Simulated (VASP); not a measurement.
# TiNi, energy along a vibration (SMASS = -2): which settings are enough?

TiNi, Pm-3m (no. 221), atoms displaced along the mode, 2 atoms in the cell. LDA, energy along a line of displacements; PAW potentials Ni, Ti (LDA set). VASP 6.6.1.

Wanted: harmonic frequency within 1 %.

Space group without the displacement: Pm-3m (no. 221); Mode: optical mode at Gamma along [111].

POSCAR of the starting run:
```
TiNi
1.0
    2.9880661300      0.0000000000      0.0000000000
    0.0000000000      2.9880661300      0.0000000000
    0.0000000000      0.0000000000      2.9880661300
Ni Ti
1 1
Direct
   -0.0069435173     -0.0069435173     -0.0069435173
    0.5085139791      0.5085139791      0.5085139791

    0.0051869222   0.0051869222   0.0051869222
   -0.0063600832  -0.0063600832  -0.0063600832
```

The series start from k mesh: 7 × 7 × 7; Cutoff (eV): 360; Step along the mode (Å): 0.02; Precision and projection: Accurate, reciprocal space. Each series keeps the choices made before it, and each single choice may use up half of a tolerance.

## k mesh

| k mesh | Harmonic frequency (THz) | Time (s) |
|---|---|---|
| 3 × 3 × 3 | 5.99 | 19 |
| 4 × 4 × 4 | 5.039 | 32 |
| 5 × 5 × 5 | 4.903 | 49 |
| 7 × 7 × 7 | 5.819 | 123 |
| 8 × 8 × 8 | 5.485 | 172 |
| 10 × 10 × 10 | 5.543 | 333 |
| 13 × 13 × 13 (reference) | 5.633 | 691 |

Chosen: 13 × 13 × 13; the next looser run is off by more than half of the tolerance, so convergence isn't shown beyond this value.

## Cutoff (eV)

| Cutoff (eV) | Harmonic frequency (THz) | Time (s) |
|---|---|---|
| 190 | 5.387 | 221 |
| 230 | 5.587 | 255 |
| 270 | 5.635 | 274 |
| 320 | 5.636 | 599 |
| 360 | 5.633 | 691 |
| 410 (reference) | 5.655 | 747 |

Chosen: 270, the loosest value from which every tighter one stays within half of the tolerance.

## Precision and projection

| Precision and projection | Harmonic frequency (THz) | Time (s) |
|---|---|---|
| Accurate, reciprocal space | 5.638 | 314 |
| Normal, reciprocal space | 5.572 | 246 |
| Normal, Auto | 5.562 | 370 |

Chosen: Accurate, reciprocal space; no other choice that stays within half of the tolerance saves 30 % of the time.

Also changed on the way: Step along the mode (Å): 0.08.

## All choices together

| Input | Harmonic frequency (THz) | Time (s) |
|---|---|---|
| defaults on a coarse mesh (naive) | 5.035 | 6.4 |
| chosen settings | 5.638 | 314 |
| reference settings throughout | 5.66 | 658 |

The chosen settings stay within the tolerance of the reference run, but the reference itself isn't shown to be converged in: k mesh.

## The input

INCAR:
```
GGA      = CA             # functional
PREC     = Accurate       # precision mode
ENCUT    = 270            # plane-wave cutoff, eV
EDIFF    = 1E-7           # SCF threshold, eV
ALGO     = Normal         # electronic algorithm
LREAL    = F              # projectors in reciprocal space
LASPH    = T              # aspherical terms in the spheres
ISMEAR   = 1              # smearing method
SIGMA    = 0.15           # smearing width, eV
ISYM     = 0            
LWAVE    = F              # write WAVECAR
LCHARG   = F              # write CHGCAR
IBRION   = 0              # ionic algorithm
SMASS    = -2           
POTIM    = 1              # step
NSW      = 9              # ionic steps
NELMIN   = 4            
IWAVPR   = 11           
KPAR     = 2            
ISPIN    = 2              # spin polarisation
MAGMOM   = 1 1            # initial moments
```

KPOINTS:
```
Automatic mesh
0
Gamma
  13 13 13
  0 0 0
```

POSCAR:
```
TiNi
1.0
    2.9880661300      0.0000000000      0.0000000000
    0.0000000000      2.9880661300      0.0000000000
    0.0000000000      0.0000000000      2.9880661300
Ni Ti
1 1
Direct
   -0.0277740692     -0.0277740692     -0.0277740692
    0.5340559165      0.5340559165      0.5340559165

    0.0207476889   0.0207476889   0.0207476889
   -0.0254403326  -0.0254403326  -0.0254403326
```

Commands:
```
cat potpaw_LDA.64/Ni/POTCAR potpaw_LDA.64/Ti/POTCAR > POTCAR
mpirun -np 2 vasp_std > vasp.out
```

The chosen input took VASP 6.6.1 314 s on 2 cores (Intel Xeon Platinum 8259CL @ 2.50GHz (Skylake/Cascade Lake)), a shared host.

## An input that fails: POTIM multiplies the typed steps tenfold

It runs to its end, but against the unchanged starting input it is off by 2293 % in the harmonic frequency.

Changes against the starting input:
```
- POTIM = 1
+ POTIM = 10
```
